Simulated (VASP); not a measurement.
# Quasiparticle energies of GaSe in VASP

Aim: the quasiparticle gap of GaSe, and what it costs to get it. The cell has space group P6_3/mmc. The start is a cell from a database of measured crystal structures.

Method: PBE; plane waves and PAW (Ga_d_GW, Se_GW), in the first sound run; inputs show where later runs differ, in VASP 6.6.1.

The database entry behind the starting cell differs from later determinations by our own check (a about 0.4 % short), so it need not match the best structure at ambient conditions.

**1. Starting point**

Symmetry: P6_3/mmc, No. 194, hexagonal system. The conventional cell has a = 3.742 Å, b = 3.742 Å, c = 15.919 Å, α = 90.00°, β = 90.00°, γ = 120.00°. Nearest to Ga lie 1 Ga at 2.32 Å and 3 Se at 2.48 Å. Nearest to Se lie 3 Ga at 2.48 Å. Farther neighbours and most contacts between anions are not listed.

**2. Empty bands**

The next step needs empty bands that the ground-state run didn't converge, so the Hamiltonian is diagonalised exactly for NBANDS bands, in a single step. LOPTICS writes the k-derivatives of the orbitals (WAVEDER), which give the long-wavelength limit of the screening.

Contents of INCAR:

```
SYSTEM = GaSe
PREC = Accurate
ENCUT = 430
ISMEAR = 0
SIGMA = 0.01
LREAL = .FALSE.
GGA = PE
NBANDS = 320
ALGO = Exact
NELM = 1
LWAVE = .TRUE.
LCHARG = .FALSE.
LOPTICS = .TRUE.
NEDOS = 1000
CSHIFT = 0.1
```

Contents of POSCAR:

```
GaSe
1.0
    3.7420000000      0.0000000000      0.0000000000
   -1.8710000000      3.2406670610      0.0000000000
    0.0000000000      0.0000000000     15.9190000000
Ga Se
4 4
Direct
    0.3333333333      0.6666666667      0.1770000000
    0.6666666667      0.3333333333      0.6770000000
    0.3333333333      0.6666666667      0.3230000000
    0.6666666667      0.3333333333      0.8230000000
    0.3333333333      0.6666666667      0.6000000000
    0.6666666667      0.3333333333      0.1000000000
    0.3333333333      0.6666666667      0.9000000000
    0.6666666667      0.3333333333      0.4000000000
```

Contents of KPOINTS:

```
Automatic mesh
0
Gamma
6 6 1
0 0 0
```

The projector-augmented-wave data sets are Ga_d_GW and Se_GW (PBE family, release 64).

Command:

```bash
> mpirun -np 8 vasp_std
```

The log of the run:

```text
[banner, memory and clock lines left out]
running    8 mpi-ranks, on    1 nodes
 distrk:  each k-point on    8 cores,    1 groups
 distr:  one band on    1 cores,    8 groups

 POSCAR found type information on POSCAR GaSe
 POSCAR found :  2 types and       8 ions
|                                                                             |
|           W    W    AA    RRRRR   N    N  II  N    N   GGGG   !!!           |
|           W    W   A  A   R    R  NN   N  II  NN   N  G    G  !!!           |
|           W    W  A    A  R    R  N N  N  II  N N  N  G       !!!           |
|           W WW W  AAAAAA  RRRRR   N  N N  II  N  N N  G  GGG   !            |
|           WW  WW  A    A  R   R   N   NN  II  N   NN  G    G                |
|           W    W  A    A  R    R  N    N  II  N    N   GGGG   !!!           |
|                                                                             |
|     For optimal performance we recommend to set                             |
|       NCORE = 2 up to number-of-cores-per-socket                            |
|     NCORE specifies how many cores store one orbital (NPAR=cpu/NCORE).      |
|     This setting can greatly improve the performance of VASP for DFT.       |
|     The default, NCORE=1 might be grossly inefficient on modern             |
|     multi-core architectures or massively parallel machines. Do your        |
|     Unfortunately you need to use the default for GW and RPA                |
|     calculations (for HF NCORE is supported but not extensively tested      |
|     yet).                                                                   |
|                                                                             |

 LDA part: xc-table for (Slater+PW92), standard interpolation
 found WAVECAR, reading the header
  number of bands has changed, file:    48 present:   320
  trying to continue reading WAVECAR, but it might fail
 POSCAR, INCAR and KPOINTS ok, starting setup
 FFT: planning ... GRIDC
 FFT: planning ... GRID_SOFT
 FFT: planning ... GRID
 reading WAVECAR
 random initialization beyond band           48
 the WAVECAR file was read successfully
 initial charge from wavefunction
 entering main loop
       N       E                     dE             d eps       ncg     rms          rms(c)
DIA:   1    -0.299556868630E+02   -0.29956E+02    0.00000E+00     0   0.000E+00
   1 F= -.29955687E+02 E0= -.29955687E+02  d E =-.317606E-18
 writing wavefunctions
 optical routines
 imaginary and real dielectric function
 recalculating local potential from charge density
 direction            1
 direction            2
 direction            3
```

It took 2.8 min on 8 MPI ranks of AMD EPYC 7R43, shared host; peak memory 4.1 GiB.

Lines that name or quote the potential files are left out of all logs, and their timing lines are given in words.

OUTCAR, selected parts (step 2):

```text
ion  position               nearest neighbor table
   1  0.333  0.667  0.177-   3 2.32   6 2.48   6 2.48   6 2.48
   2  0.667  0.333  0.677-   4 2.32   5 2.48   5 2.48   5 2.48
   3  0.333  0.667  0.323-   1 2.32   8 2.48   8 2.48   8 2.48
   4  0.667  0.333  0.823-   2 2.32   7 2.48   7 2.48   7 2.48
   5  0.333  0.667  0.600-   2 2.48   2 2.48   2 2.48
   6  0.667  0.333  0.100-   1 2.48   1 2.48   1 2.48
   7  0.333  0.667  0.900-   4 2.48   4 2.48   4 2.48
   8  0.667  0.333  0.400-   3 2.48   3 2.48   3 2.48

  LATTYP: Found a hexagonal cell.
 ALAT       =     3.7420000000
 C/A-ratio  =     4.2541421700

 Subroutine GETGRP returns: Found 24 space group operations
 (whereof 12 operations were pure point group operations)

The static configuration has the point symmetry D_3d.
 The point group associated with its full space group is D_6h.

 Found      7 irreducible k-points:

   k-points           NKPTS =      7   k-points in BZ     NKDIM =      7   number of bands    NBANDS=    320

   dimension x,y,z NGX =    28 NGY =   28 NGZ =  108
   dimension x,y,z NGXF=    56 NGYF=   56 NGZF=  216

   ENCUT  =  430.0 eV  31.60 Ry    5.62 a.u.   6.33  6.33 26.92*2*pi/ulx,y,z

   NELECT =      76.0000    total number of electrons

 k-points in reciprocal lattice and weights: Automatic mesh
   0.00000000  0.00000000  0.00000000       0.028
   0.16666667  0.00000000  0.00000000       0.167
   0.33333333  0.00000000  0.00000000       0.167
   0.50000000  0.00000000  0.00000000       0.083
   0.16666667  0.16666667  0.00000000       0.167
   0.33333333  0.16666667  0.00000000       0.333
   0.33333333  0.33333333  0.00000000       0.056

 average (electrostatic) potential at core
       1 -67.1246       2 -67.1246       3 -67.1246       4 -67.1246       5 -54.9573
       6 -54.9573       7 -54.9573       8 -54.9573

 E-fermi :   3.3956

 k-point     1 :       0.0000    0.0000    0.0000
  band No.  band energies     occupation
    ...
     34       2.2834      2.00000
     35       2.2834      2.00000
     36       2.4243      2.00000
     37       2.4243      2.00000
     38       3.3374      2.00000
     39       4.5215      0.00000
     40       5.5404      0.00000
     41       5.8170      0.00000
     42       5.8968      0.00000
     43       7.3208      0.00000
    ...

 k-point     2 :       0.1667    0.0000    0.0000
  band No.  band energies     occupation
    ...
     34       1.8623      2.00000
     35       1.8927      2.00000
     36       2.0754      2.00000
     37       2.1097      2.00000
     38       3.0257      2.00000
     39       5.8131      0.00000
     40       5.8756      0.00000
     41       6.1531      0.00000
     42       6.2201      0.00000
     43       7.4347      0.00000
    ...

 k-point     3 :       0.3333    0.0000    0.0000
  band No.  band energies     occupation
    ...
     34       1.2447      2.00000
     35       1.2823      2.00000
     36       1.4966      2.00000
     37       1.8372      2.00000
     38       1.9713      2.00000
     39       4.7397      0.00000
     40       5.2292      0.00000
     41       5.4576      0.00000
     42       5.7205      0.00000
     43       7.3837      0.00000
    ...

  Total        2.4766394      2.4766394      6.0411698      0.0000000     -0.0000000      0.0000000
  in kB       20.5550902     20.5550902     50.1392284      0.0000000     -0.0000000      0.0000000
  external PRESSURE =      30.4164696 kB  Pullay stress =       0.0000000 kB

  energy-cutoff  :      430.00
  volume of cell :      193.04
      direct lattice vectors                 reciprocal lattice vectors
     3.742000000  0.000000000  0.000000000     0.267236772  0.154289222  0.000000000
    -1.871000000  3.240667061  0.000000000     0.000000000  0.308578444  0.000000000
     0.000000000  0.000000000 15.919000000     0.000000000  0.000000000  0.062818016

 POSITION                                       TOTAL-FORCE (eV/Angst)
 -----------------------------------------------------------------------------------
     -0.00000      2.16044      2.81766         0.000000      0.000000     -1.245288
      1.87100      1.08022     10.77716        -0.000000     -0.000000     -1.245288
     -0.00000      2.16044      5.14184        -0.000000      0.000000      1.245288
      1.87100      1.08022     13.10134         0.000000     -0.000000      1.245288
     -0.00000      2.16044      9.55140         0.000000      0.000000      0.242951
      1.87100      1.08022      1.59190         0.000000     -0.000000      0.242951
     -0.00000      2.16044     14.32710         0.000000      0.000000     -0.242951
      1.87100      1.08022      6.36760        -0.000000     -0.000000     -0.242951
 -----------------------------------------------------------------------------------
    total drift:                                0.000000     -0.000000      0.000000

  FREE ENERGIE OF THE ION-ELECTRON SYSTEM (eV)
  ---------------------------------------------------
  free  energy   TOTEN  =       -29.9556868630 eV

  energy  without entropy=      -29.9556868630  energy(sigma->0) =      -29.95568686

 plasma frequency squared (from intraband transitions) (eV^2)
  --------------------------------------------------------------------------------------
       0.000       0.000      -0.000
      -0.000       0.000       0.000
      -0.000       0.000       0.000

[... 3 further parts left out ...]
```

The gap is read on the k-mesh alone, so it is an upper bound where the band edges lie off the mesh.

A gap read on the k-mesh alone can miss the band edges.

This step gave:

```
gap on the k-mesh              : 1.184 eV
least direct gap on the k-mesh : 1.184 eV
```

WAVECAR now holds 320 bands for 76 electrons. Its independent-particle dielectric tensor has xx, yy, zz = 10.0, 10.0, 11.0 on this mesh, which isn't tested for convergence in mesh or bands and lacks local fields.

**3. G0W0, ENCUTGW 80, bands in the sums 320**

This step: G0W0 on PBE; plane waves and PAW (Ga_d_GW, Se_GW) (VASP 6.6.1).

One pass of GW corrects the levels to first order, with G and W from the starting orbitals.

Contents of INCAR:

```
SYSTEM = GaSe
PREC = Accurate
ENCUT = 430
ISMEAR = 0
SIGMA = 0.01
LREAL = .FALSE.
GGA = PE
NBANDS = 320
ALGO = EVGW0
NELMGW = 1
ENCUTGW = 80
NOMEGA = 48
PRECFOCK = Fast
NBANDSGW = 48
LWAVE = .FALSE.
LCHARG = .FALSE.
```

POSCAR is that of step 2.

KPOINTS is that of step 2.

Command:

```bash
> mpirun -np 8 vasp_std
```

The log of the run:

```text
[banner, memory and clock lines left out]
running    8 mpi-ranks, on    1 nodes
 distrk:  each k-point on    8 cores,    1 groups
 distr:  one band on    1 cores,    8 groups

 POSCAR found type information on POSCAR GaSe
 POSCAR found :  2 types and       8 ions
 [... a notice as in an earlier step ...]

|                                                                             |
|           W    W    AA    RRRRR   N    N  II  N    N   GGGG   !!!           |
|           W    W   A  A   R    R  NN   N  II  NN   N  G    G  !!!           |
|           W    W  A    A  R    R  N N  N  II  N N  N  G       !!!           |
|           W WW W  AAAAAA  RRRRR   N  N N  II  N  N N  G  GGG   !            |
|           WW  WW  A    A  R   R   N   NN  II  N   NN  G    G                |
|           W    W  A    A  R    R  N    N  II  N    N   GGGG   !!!           |
|                                                                             |
|     The default for ENCUTGWSOFT is different in this version of VASP.       |
|     please manually set ENCUTGWSOFT =80 in the INCAR file.                  |
|                                                                             |

 LDA part: xc-table for (Slater+PW92), standard interpolation
 found WAVECAR, reading the header
 POSCAR, INCAR and KPOINTS ok, starting setup
 FFT: planning ... GRIDC
 FFT: planning ... GRID_SOFT
 FFT: planning ... GRID
 reading WAVECAR
 the WAVECAR file was read successfully
 initial charge from wavefunction
 available memory per node:     85.69 GB, setting MAXMEM to     87748

 The Fermi energy was updated, please check that it is located mid-gap
 values below the HOMO (VB) or above the LUMO (CB) will cause erroneous energies
 E-fermi :   3.9295

 calculate exact exchange contribution
 the WAVEDER file was read successfully
energies w=
    0.000    0.000    0.514    0.000    1.026    0.000    1.534    0.000
    2.036    0.000    2.531    0.000    3.018    0.000    3.496    0.000
    3.965    0.000    4.426    0.000    4.878    0.000    5.323    0.000
    5.761    0.000    6.195    0.000    6.624    0.000    7.051    0.000
    7.478    0.000    7.905    0.000    8.335    0.000    8.771    0.000
    9.213    0.000    9.665    0.000   10.129    0.000   10.609    0.000
   11.106    0.000   11.627    0.000   12.175    0.000   12.754    0.000
   13.372    0.000   14.036    0.000   14.755    0.000   15.540    0.000
   16.405    0.000   17.366    0.000   18.448    0.000   19.677    0.000
   21.092    0.000   22.746    0.000   24.708    0.000   27.081    0.000
   30.014    0.000   33.736    0.000   38.614    0.000   45.287    0.000
   54.949    0.000   70.155    0.000   97.491    0.000  160.758    0.000
 responsefunction array rank=     320
 LDA part: xc-table for (Slater+PW92), standard interpolation

 min. memory requirement per mpi rank    327.3 MB, per node   2618.1 MB

 allocating   6 responsefunctions rank=   320
 shmem allocating  48 responsefunctions rank=   320
 response function shared by NCSHMEM nodes    1
 Doing            6  frequencies on each core in blocks of           48
NQ=   1    0.0000    0.0000    0.0000,
|.........|.........|.........|.........|.........|.........|.........|.........
 performed        986000 updates of chi_q(r,r)
 total number of BLAS operations        793.13 Gflops
NQ=   2    0.1667    0.0000    0.0000,
|.........|.........|.........|.........|.........|.........|.........|.........
 performed       2679000 updates of chi_q(r,r)
 total number of BLAS operations       2137.16 Gflops
NQ=   3    0.3333    0.0000    0.0000,
|.........|.........|.........|.........|.........|.........|.........|.........
 performed       4372000 updates of chi_q(r,r)
 total number of BLAS operations       3430.47 Gflops
NQ=   4    0.5000    0.0000    0.0000,
|.........|.........|.........|.........|.........|.........|.........|.........
 performed       5665000 updates of chi_q(r,r)
 total number of BLAS operations       4450.97 Gflops
NQ=   5    0.1667    0.1667    0.0000,
|.........|.........|.........|.........|.........|.........|.........|.........
 performed       7358000 updates of chi_q(r,r)
 total number of BLAS operations       5744.28 Gflops
NQ=   6    0.3333    0.1667    0.0000,
|.........|.........|.........|.........|.........|.........|.........|.........
 performed       9235000 updates of chi_q(r,r)
 total number of BLAS operations       7272.71 Gflops
NQ=   7    0.3333    0.3333    0.0000,
|.........|.........|.........|.........|.........|.........|.........|.........
 performed      10375000 updates of chi_q(r,r)
 total number of BLAS operations       8177.79 Gflops
 resolving degeneracies of screened two electron integrals

 calculate QP shifts <psi_nk| G(iteration)W_0 |psi_nk>: iteration 1
 entering main loop
```

Wall time 6.1 min (8 MPI ranks); peak memory 2.9 GiB; 44 min of CPU time.

OUTCAR, selected parts (step 3):

```text
 Found      7 irreducible k-points:

   k-points           NKPTS =      7   k-points in BZ     NKDIM =     36   number of bands    NBANDS=    320

   NELECT =      76.0000    total number of electrons

 E-fermi :   3.9295

 QP shifts <psi_nk| G(iteration)W_0 |psi_nk>: iteration 1
 for sc-GW calculations column KS-energies equals QP-energies in previous step
 and V_xc(KS)=  KS-energies - (<T + V_ion + V_H > + <T+V_H+V_ion>^1  + <V_x>^1)
 k-point   1 :       0.0000    0.0000    0.0000
  band No.  KS-energies  QP-energies   sigma(KS)   V_xc(KS)     V^pw_x(r,r')   Z            occupation Imag(sigma)
    ...
     35       2.2834       1.8766     -13.0527     -12.5149     -14.8174       0.7563       2.0000       0.0728
     36       2.4243       2.0341     -13.1277     -12.6131     -14.8332       0.7583       2.0000       0.0702
     37       2.4243       2.0341     -13.1277     -12.6131     -14.8332       0.7583       2.0000       0.0702
     38       3.3374       2.9427     -12.6811     -12.1628     -14.0662       0.7613       2.0000       0.0597
     39       4.5215       5.1432     -10.1952     -10.9911      -6.8936       0.7811       0.0000      -0.0606
     40       5.5404       6.1502     -10.6629     -11.4535      -7.2334       0.7713       0.0000      -0.0667
     41       5.8170       6.3246      -9.7967     -10.4479      -6.0680       0.7795       0.0000      -0.0745
     42       5.8968       6.4227      -9.9105     -10.5855      -6.2026       0.7791       0.0000      -0.0730
    ...

 k-point   2 :       0.1667    0.0000    0.0000
  band No.  KS-energies  QP-energies   sigma(KS)   V_xc(KS)     V^pw_x(r,r')   Z            occupation Imag(sigma)
    ...
     35       1.8927       1.4497     -12.8759     -12.2868     -14.7227       0.7522       2.0000       0.0763
     36       2.0754       1.6509     -12.9918     -12.4296     -14.7751       0.7552       2.0000       0.0736
     37       2.1097       1.5890     -11.9625     -11.2732     -13.5534       0.7554       2.0000       0.0667
     38       3.0257       2.6140     -12.5813     -12.0403     -14.0157       0.7608       2.0000       0.0610
     39       5.8131       6.4758     -10.7168     -11.5823      -7.2489       0.7657       0.0000      -0.0686
     40       5.8756       6.2184      -9.3424      -9.7848      -5.6262       0.7749       0.0000      -0.0766
     41       6.1531       6.8282     -10.8177     -11.7052      -7.2310       0.7607       0.0000      -0.0738
     42       6.2201       6.6134      -9.6042     -10.1150      -5.8037       0.7701       0.0000      -0.0808
    ...

 k-point   3 :       0.3333    0.0000    0.0000
  band No.  KS-energies  QP-energies   sigma(KS)   V_xc(KS)     V^pw_x(r,r')   Z            occupation Imag(sigma)
    ...
     35       1.2823       0.7911     -12.6785     -12.0188     -14.6958       0.7446       2.0000       0.0842
     36       1.4966       1.0234     -12.8119     -12.1789     -14.7602       0.7475       2.0000       0.0808
     37       1.8372       1.3466     -11.9197     -11.2678     -13.5142       0.7525       2.0000       0.0692
     38       1.9713       1.4697     -12.1621     -11.4964     -13.8023       0.7535       2.0000       0.0691
     39       4.7397       4.9380      -8.9835      -9.2368      -5.5800       0.7829       0.0000      -0.0686
     40       5.2292       5.7532     -10.0486     -10.7257      -6.6428       0.7740       0.0000      -0.0665
     41       5.4576       5.7318      -9.6121      -9.9664      -6.1321       0.7739       0.0000      -0.0718
     42       5.7205       6.3107     -10.3509     -11.1183      -6.7804       0.7691       0.0000      -0.0714
    ...

[... 8 parts as in an earlier step ...]

[... 4 further parts left out ...]
```

This step gave:

```yaml
quasiparticle_gap_on_the_mesh: 1.817 eV
smallest_direct_quasiparticle_gap_on_the_mesh: 2.201 eV
gap_of_the_starting_orbitals_on_the_mesh: 1.184 eV
```

GW takes the gap from 1.184 to 1.817 eV. The band edges change places after GW: the least gap now runs from band 38 at Γ to band 39 at (0.333, 0.333, 0), while the states that bound the starting gap (band 38 at Γ, band 39 at Γ) lie 2.201 eV apart. Spin-orbit coupling is left out. The value holds for 320 bands, ENCUTGW = 80 eV and this mesh, and isn't shown to be converged in them.

(Part 1 of 3 ends here.)

[Lines on the potential files, build, host, timing and source positions are cut from VASP's logs without a mark.]

[Logs are printed without paths, hosts, clocks, repeated set-up lines and the standing remarks that a program may print on its own settings, such as how far it seeks lower states.]

[Hosts, paths, dates, database ids (printed as entryN), source tags and the programs' standing remarks are cut or masked in the printed files.]

[Pressures printed for these runs are not shown converged in the cutoff: they can be off by several GPa and have the wrong sign.]

[In band tables of VASP the shares of atoms and orbitals are scaled to a sum of 1 inside the atoms' spheres.]
